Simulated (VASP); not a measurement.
# KHgF3 (Cmmm) in VASP: a series of runs

Runs on KHgF3. Level: PBEsol. Tasks: single point.

Program: VASP 6.6.1. These are calculated values, not measurements. Logs are shortened: lines on timing, memory, paths and dates and some standing lists are left out, and cuts for length are marked.

### 1 The cell of the first run

The structure is orthorhombic, space group Cmmm (No. 65). The conventional cell has a = 6.110 Å, b = 6.129 Å, c = 4.327 Å, α = 90.00°, β = 90.00°, γ = 90.00°. Within 4.0 Å of K (site symmetry mmm) lie 12 F at 3.06 Å and 8 Hg at 3.74 to 3.75 Å. Hg (site symmetry mmm) has 6 F at 2.16 Å within 2.9 Å. F (site symmetry mmm) has 2 Hg at 2.16 Å within 2.9 Å. F (site symmetry 2/m) has 2 Hg at 2.16 Å within 2.9 Å.

### 2 Single point, PBEsol (16.20 Å³/atom)

Input file INCAR:

```
SYSTEM = KHgF3
PREC = Accurate ; ENCUT = 520
EDIFF = 1E-6 ; ISMEAR = 0
SIGMA = 0.02 ; LREAL = .FALSE.
LASPH = .TRUE. ; NELM = 60
ALGO = Normal ; ISIF = 2
LWAVE = .FALSE. ; LCHARG = .FALSE.
GGA = PS ; NBANDS = 29
```

Input file KPOINTS:

```
Automatic mesh
0
G
  8 8 8
  0 0 0
```

Input file POSCAR:

```
KHgF3
1.0
    3.0551533355     -3.0642618627      0.0000000000
    3.0551533355      3.0642618627      0.0000000000
    0.0000000000      0.0000000000      4.3267069544
K Hg F
1 1 3
Direct
    0.0000000000      0.0000000000      0.5000000000
    0.5000000000      0.5000000000      0.0000000000
    0.5000000000      0.5000000000      0.5000000000
    0.5000000000      0.0000000000      0.0000000000
    0.0000000000      0.5000000000      0.0000000000
```

Potentials or basis: VASP PAW PBE potentials, release 64 (K_sv, Hg, F).

Command:

```console
$ cat potpaw_PBE.64/K_sv/POTCAR potpaw_PBE.64/Hg/POTCAR potpaw_PBE.64/F/POTCAR > POTCAR
$ mpirun -np 1 vasp_std > vasp.out
```

OUTCAR:

```text
SYSTEM = KHgF3
   PREC = Accurate
   ENCUT = 520
   EDIFF = 1E-6
   ISMEAR = 0
   LREAL = .FALSE.
   LASPH = .TRUE.
   NELM = 60
   ISIF = 2
   GGA = PS

 ion  position               nearest neighbor table
   1  0.000  0.000  0.500-   2 3.74   2 3.74   2 3.74   2 3.74   2 3.75   2 3.75   2 3.75   2 3.75

   2  0.500  0.500  0.000-   3 2.16   3 2.16   5 2.16   4 2.16   4 2.16   5 2.16   1 3.74   1 3.74
                             1 3.74   1 3.74   1 3.75   1 3.75   1 3.75   1 3.75
   3  0.500  0.500  0.500-   2 2.16   2 2.16
   4  0.500  0.000  0.000-   2 2.16   2 2.16
   5  0.000  0.500  0.000-   2 2.16   2 2.16

  LATTYP: Found a base centered orthorhombic cell.
 ALAT       =     6.1103066710
 B/A-ratio  =     1.0029813650
 C/A-ratio  =     0.7080998037

  Lattice vectors:

 A1 = (   3.0551533355,  -3.0642618627,   0.0000000000)
 A2 = (   3.0551533355,   3.0642618627,   0.0000000000)
 A3 = (   0.0000000000,   0.0000000000,   4.3267069544)

Analysis of symmetry for initial positions (statically):
=====================================================================
 Subroutine PRICEL returns:
 Original cell was already a primitive cell.

 Routine SETGRP: Setting up the symmetry group for a
 base centered orthorhombic supercell.

 Subroutine GETGRP returns: Found  8 space group operations
 (whereof  8 operations were pure point group operations)
 out of a pool of  8 trial point group operations.

The static configuration has the point symmetry D_2h.

Analysis of symmetry for dynamics (positions and initial velocities):
=====================================================================
 Subroutine PRICEL returns:
 Original cell was already a primitive cell.

 Routine SETGRP: Setting up the symmetry group for a
 base centered orthorhombic supercell.

 Subroutine GETGRP returns: Found  8 space group operations
 (whereof  8 operations were pure point group operations)
 out of a pool of  8 trial point group operations.

The dynamic configuration has the point symmetry D_2h.

 Subroutine INISYM returns: Found  8 space group operations
 (whereof  8 operations are pure point group operations),
 and found     1 'primitive' translations

----------------------------------------------------------------------------------------

                                     Primitive cell

  volume of cell :      81.0114

  direct lattice vectors                    reciprocal lattice vectors
     3.055153336 -3.064261863  0.000000000     0.163657907 -0.163171433  0.000000000
     3.055153336  3.064261863  0.000000000     0.163657907  0.163171433  0.000000000
     0.000000000  0.000000000  4.326706954     0.000000000  0.000000000  0.231122655

  length of vectors
     4.327084777  4.327084777  4.326706954     0.231103499  0.231103499  0.231122655

  position of ions in fractional coordinates (direct lattice)
     0.000000000  0.000000000  0.500000000
     0.500000000  0.500000000  0.000000000
     0.500000000  0.500000000  0.500000000
     0.500000000  0.000000000  0.000000000
     0.000000000  0.500000000  0.000000000

  ion indices of the primitive-cell ions
   primitive index   ion index
                 1           1
                 2           2
                 3           3
                 4           4
                 5           5

----------------------------------------------------------------------------------------

 KPOINTS: Automatic mesh

Automatic generation of k-mesh.
 Grid dimensions read from file:
 generate k-points for:    8    8    8

 Generating k-lattice:

  Cartesian coordinates                     Fractional coordinates (reciprocal lattice)
     0.020457238 -0.020396429  0.000000000     0.125000000  0.000000000  0.000000000
     0.020457238  0.020396429  0.000000000     0.000000000  0.125000000  0.000000000
     0.000000000  0.000000000  0.028890332     0.000000000  0.000000000  0.125000000

  Length of vectors
     0.028887937  0.028887937  0.028890332

  Shift w.r.t. Gamma in fractional coordinates (k-lattice)
     0.000000000  0.000000000  0.000000000

 Subroutine IBZKPT returns following result:
 ===========================================

 Found    105 irreducible k-points:

 Following reciprocal coordinates:
            Coordinates               Weight
  0.000000  0.000000  0.000000      1.000000
  0.125000  0.000000  0.000000      4.000000
  0.250000  0.000000  0.000000      4.000000
  0.375000 -0.000000  0.000000      4.000000
  0.500000  0.000000  0.000000      2.000000
  0.125000  0.125000  0.000000      2.000000
[... 16 lines left out ...]
  0.125000  0.000000  0.125000      8.000000
  0.250000  0.000000  0.125000      8.000000
 [... further k-points ...]
   k-points           NKPTS =    105   k-points in BZ     NKDIM =    105   number of bands    NBANDS=     29
   number of dos      NEDOS =    301   number of ions     NIONS =      5
   total plane-waves  NPLWV =  32768
   dimension x,y,z NGX =    32 NGY =   32 NGZ =   32
   dimension x,y,z NGXF=    64 NGYF=   64 NGZF=   64
   ions per type =               1   1   3
   NGX,Y,Z   is equivalent  to a cutoff of  12.29, 12.29, 12.30 a.u.
   NGXF,Y,Z  is equivalent  to a cutoff of  24.59, 24.59, 24.59 a.u.
 SYSTEM =  KHgF3
   PREC   = accura    normal or accurate (medium, high low for compatibility)
   ISTART =      0    job   : 0-new  1-cont  2-samecut
   ICHARG =      2    charge: 1-file 2-atom 10-const
   ISPIN  =      1    spin polarized calculation?
   LNONCOLLINEAR =      F non collinear calculations
   LSORBIT =      F    spin-orbit coupling
   LASPH  =      T    aspherical Exc in radial PAW
   ENCUT  =  520.0 eV  38.22 Ry    6.18 a.u.   8.05  8.05  8.04*2*pi/ulx,y,z
   NELM   =     60;   NELMIN=  2; NELMDL= -5     # of ELM steps
   EDIFF  = 0.1E-05   stopping-criterion for ELM
   LREAL  =      F    real-space projection
   EDIFFG = 0.1E-04   stopping-criterion for IOM
   NSW    =      0    number of steps for IOM
   IBRION =     -1    ionic relax: 0-MD 1-quasi-New 2-CG
   NFREE  =      0    steps in history (QN), initial steepest desc. (CG)
   ISIF   =      2    stress and relaxation
   ISYM   =      2    0-nonsym 1-usesym 2-fastsym
   POTIM  = 0.5000    time-step for ionic-motion
   TEBEG  =    0.0;   TEEND  =   0.0 temperature during run
   PSTRESS=    0.0 pullay stress
   NELECT =      42.0000    total number of electrons
   NUPDOWN=      -1.0000    fix difference up-down
   EMIN   =  10.00;   EMAX   =-10.00  energy-range for DOS
   EFERMI =   0.00;   METHOD = LEGACY
   ISMEAR =     0;   SIGMA  =   0.02  broadening in eV -4-tet -1-fermi 0-gaus
   EFERMI_NEDOS =   21; number of points for ismear=-14 and -15
   IALGO  =     38    algorithm
   IMIX   =      4    mixing-type and parameters
     AMIX     =   0.40;   BMIX     =  1.00
     AMIX_MAG =   1.60;   BMIX_MAG =  1.00
  volume/ion in A,a.u.               =      16.20       109.34
  Fermi-wavevector in a.u.,A,eV,Ry     =   1.315152  2.485276 23.532958  1.729624
  Thomas-Fermi vector in A             =   2.445354
   LORBIT       =      0    0 simple, 1 ext, 2 COOP (PROOUT), +10 PAW based schemes
   GGA     = PS    functional components
   LHFCALC =     F    Hartree Fock is set to
   AEXX    =    0.0000 exact exchange contribution
   IVDW    =     0    specifies the selected vdW correction
   LEPSILON=     F    determine dielectric tensor
   LRPA    =     F    only Hartree local field effects (RPA)
 non-spin polarized calculation
 Gauss-broadening in eV      SIGMA  =   0.02
  energy-cutoff  :      520.00
  volume of cell :       81.01
 maximum number of plane-waves:      2224
   NGX = 17   NGY = 17   NGZ = 17

 number of electron      41.9999964 magnetization

 Free energy of the ion-electron system (eV)
  ---------------------------------------------------
  ext. energy  EPLUGINS =         0.00000000
  ---------------------------------------------------
  free energy    TOTEN  =       -16.76346310 eV

  energy without entropy =      -16.76346310  energy(sigma->0) =      -16.76346310

 E-fermi :   0.6970     XC(G=0):  -9.5310

 val. band max:        0.6108283377   @ k =   0.5000   0.5000   0.5000
 cond. band min:       0.8108159323   @ k =   0.0000   0.0000   0.0000
 fundamental gap:      0.1999875946
 Fermi energy:         0.6970049642

 k-point     1 :       0.0000    0.0000    0.0000
  band No.  band energies     occupation
      1     -28.5841      2.00000
      2     -22.3156      2.00000
      3     -21.9612      2.00000
      4     -21.9605      2.00000
      5     -12.1151      2.00000
      6     -12.1146      2.00000
[... 21 lines left out ...]
     28       9.3642      0.00000
     29      11.2234      0.00000

 k-point     2 :       0.1250    0.0000    0.0000
  band No.  band energies     occupation
      1     -28.5830      2.00000
      2     -22.2994      2.00000
      3     -21.9613      2.00000
      4     -21.9589      2.00000
      5     -12.1175      2.00000
      6     -12.1122      2.00000
[... 21 lines left out ...]
     28       9.3671      0.00000
     29      11.2154      0.00000

 k-point     3 :       0.2500    0.0000    0.0000
  band No.  band energies     occupation
      1     -28.5804      2.00000
      2     -22.2618      2.00000
      3     -21.9600      2.00000
      4     -21.9512      2.00000
      5     -12.1244      2.00000
      6     -12.1064      2.00000
[... 21 lines left out ...]
     28       9.3782      0.00000
     29      11.1855      0.00000

 k-point     4 :       0.3750   -0.0000    0.0000
  band No.  band energies     occupation
      1     -28.5778      2.00000
      2     -22.2271      2.00000
      3     -21.9587      2.00000
      4     -21.9393      2.00000
      5     -12.1311      2.00000
      6     -12.1005      2.00000
[... 597 lines left out ...]
     28       9.3667      0.00000
     29      11.2170      0.00000

 k-point    23 :       0.1250    0.0000    0.1250
  band No.  band energies     occupation
      1     -28.5820      2.00000
      2     -22.2826      2.00000
      3     -21.9597      2.00000
      4     -21.9583      2.00000
      5     -12.1212      2.00000
      6     -12.1109      2.00000
[... 21 lines left out ...]
     28       9.3851      0.00000
     29      10.9909      0.00000

 k-point    24 :       0.2500    0.0000    0.1250
  band No.  band energies     occupation
      1     -28.5795      2.00000
      2     -22.2438      2.00000
      3     -21.9581      2.00000
      4     -21.9510      2.00000
      5     -12.1284      2.00000
      6     -12.1090      2.00000
[... 21 lines left out ...]
     28       9.4005      0.00000
     29      10.8623      0.00000

 [... further k-points ...]
[... 5 lines left out ...]
  --------------------------------------------------------------------------------------
  -------------------------------------------------------------------------------------
  Total        5.5485399      5.5498847      5.5546916      0.0000000      0.0000000      0.0000000
  in kB      109.7344355    109.7610313    109.8560987      0.0000000      0.0000000      0.0000000
  external PRESSURE =     109.7838551 kB  Pullay stress =       0.0000000 kB

 VOLUME and BASIS-vectors are now :
 -----------------------------------------------------------------------------
  energy-cutoff  :      520.00
  volume of cell :       81.01
      direct lattice vectors                 reciprocal lattice vectors
     3.055153336 -3.064261863  0.000000000     0.163657907 -0.163171433  0.000000000
     3.055153336  3.064261863  0.000000000     0.163657907  0.163171433  0.000000000
     0.000000000  0.000000000  4.326706954     0.000000000  0.000000000  0.231122655

 POSITION                                       TOTAL-FORCE (eV/Angst)
 -----------------------------------------------------------------------------------
      0.00000      0.00000      2.16335        -0.000000      0.000000      0.000000
      3.05515      0.00000      0.00000         0.000000     -0.000000      0.000000
      3.05515      0.00000      2.16335        -0.000000     -0.000000      0.000000
      1.52758     -1.53213      0.00000        -0.000000      0.000000      0.000000
      1.52758      1.53213      0.00000        -0.000000      0.000000      0.000000
 -----------------------------------------------------------------------------------
    total drift:                               -0.000000     -0.000000     -0.000000

  FREE ENERGIE OF THE ION-ELECTRON SYSTEM (eV)
  ---------------------------------------------------
  free  energy   TOTEN  =       -16.7634630956 eV

  energy  without entropy=      -16.7634630955  energy(sigma->0) =      -16.76346310
```

It took 1.9 min on 1 thread of Intel Xeon Platinum 8259CL at 2.50GHz (Skylake/Cascade Lake), shared host; peak memory 0.34 GiB.

What came out:

```yaml
Free_energy: -16.7635 eV
Pressure: 11.0 GPa
Band_gap_on_the_k_mesh: 0.20 eV (least direct gap 3.79 eV)
```

Levels at points of the mesh, in eV from the valence-band top:
| k point | band 19 | band 20 | band 21 | band 22 | band 23 | band 24 |
| --- | --- | --- | --- | --- | --- | --- |
| (0.00, 0.00, 0.00) | -3.69 | -3.69 | -3.68 | 0.20 | 6.27 | 6.48 |
| (0.50, 0.00, 0.00) | -2.92 | -2.92 | -2.39 | 3.27 | 5.24 | 7.22 |
| (0.50, 0.50, 0.00) | -2.95 | -2.84 | 0.00 | 4.63 | 7.01 | 7.02 |
| (0.00, 0.00, 0.50) | -2.92 | -2.92 | -2.39 | 3.27 | 5.25 | 7.22 |
| (0.50, 0.00, 0.50) | -2.95 | -2.84 | 0.00 | 4.63 | 7.02 | 7.02 |
| (0.50, 0.50, 0.50) | -2.75 | 0.00 | 0.00 | 5.95 | 5.96 | 5.97 |

Caveat: the cell stands under pressure; the PAW data sets were made with another functional, which shifts forces and pressure a little; spin-orbit coupling is left out, which moves the levels of the heavy elements.

### 3 Single point, PBEsol (16.75 Å³/atom)

This run uses another cell than the first one, of 16.75 Å³/atom.

Input file INCAR:

```
  ALGO = Normal
  EDIFF = 1E-7
  ENCUT = 520
  GGA = PS
  ISIF = 2
  ISMEAR = 0
  LASPH = True
  LCHARG = False
  LREAL = False
  LWAVE = False
  NBANDS = 29
  NELM = 100
  PREC = Accurate
  SIGMA = 0.02
```

Input file KPOINTS:

```
k-points
0
Gamma
  8 8 8
```

POSCAR, as its differences from that of step 2:

```diff
@@ -2,5 +2,5 @@
 1.0
-    3.0551533355     -3.0642618627      0.0000000000
-    3.0551533355      3.0642618627      0.0000000000
-    0.0000000000      0.0000000000      4.3267069544
+    3.0894837745     -3.0986946533      0.0000000000
+    3.0894837745      3.0986946533      0.0000000000
+    0.0000000000      0.0000000000      4.3753257087
 K Hg F
```

Potentials or basis: VASP PAW PBE potentials, release 64 (K_sv, Hg, F).

Command:

```console
$ cat potpaw_PBE.64/K_sv/POTCAR potpaw_PBE.64/Hg/POTCAR potpaw_PBE.64/F/POTCAR > POTCAR
$ mpirun -np 1 vasp_std > vasp.out
```

Run time: 3.1 min. Hardware: 1 thread of Intel Xeon Platinum 8259CL at 2.50GHz (Skylake/Cascade Lake), shared host; peak memory 0.37 GiB.

It converged, with:

- Free energy: -16.9274 eV
- Pressure: 7.6 GPa
- Band gap on the k mesh: 0.25 eV (least direct gap 3.64 eV)

Levels at points of the mesh, in eV from the valence-band top:
| k point | band 17 | band 18 | band 19 | band 20 | band 21 | band 22 | band 23 | band 24 | band 25 | band 26 |
| --- | --- | --- | --- | --- | --- | --- | --- | --- | --- | --- |
| (0.00, 0.00, 0.00) | -3.43 | -3.43 | -3.40 | -3.39 | -3.39 | 0.25 | 6.32 | 6.72 | 6.72 | 8.92 |
| (0.50, 0.00, 0.00) | -3.46 | -3.46 | -2.72 | -2.72 | -2.33 | 3.22 | 5.35 | 7.43 | 8.42 | 8.43 |
| (0.50, 0.50, 0.00) | -3.02 | -2.75 | -2.75 | -2.68 | 0.00 | 4.57 | 7.06 | 7.06 | 7.38 | 8.93 |
| (0.00, 0.00, 0.50) | -3.46 | -3.45 | -2.72 | -2.72 | -2.33 | 3.22 | 5.35 | 7.43 | 8.41 | 8.44 |
| (0.50, 0.00, 0.50) | -3.02 | -2.75 | -2.75 | -2.68 | 0.00 | 4.57 | 7.06 | 7.06 | 7.38 | 8.93 |
| (0.50, 0.50, 0.50) | -2.60 | -2.60 | -2.60 | 0.00 | 0.00 | 6.06 | 6.11 | 6.12 | 6.13 | 8.68 |

Caveat: the cell stands under pressure; the PAW data sets were made with another functional, which shifts forces and pressure a little; spin-orbit coupling is left out, which moves the levels of the heavy elements. A k mesh can miss the band edges.
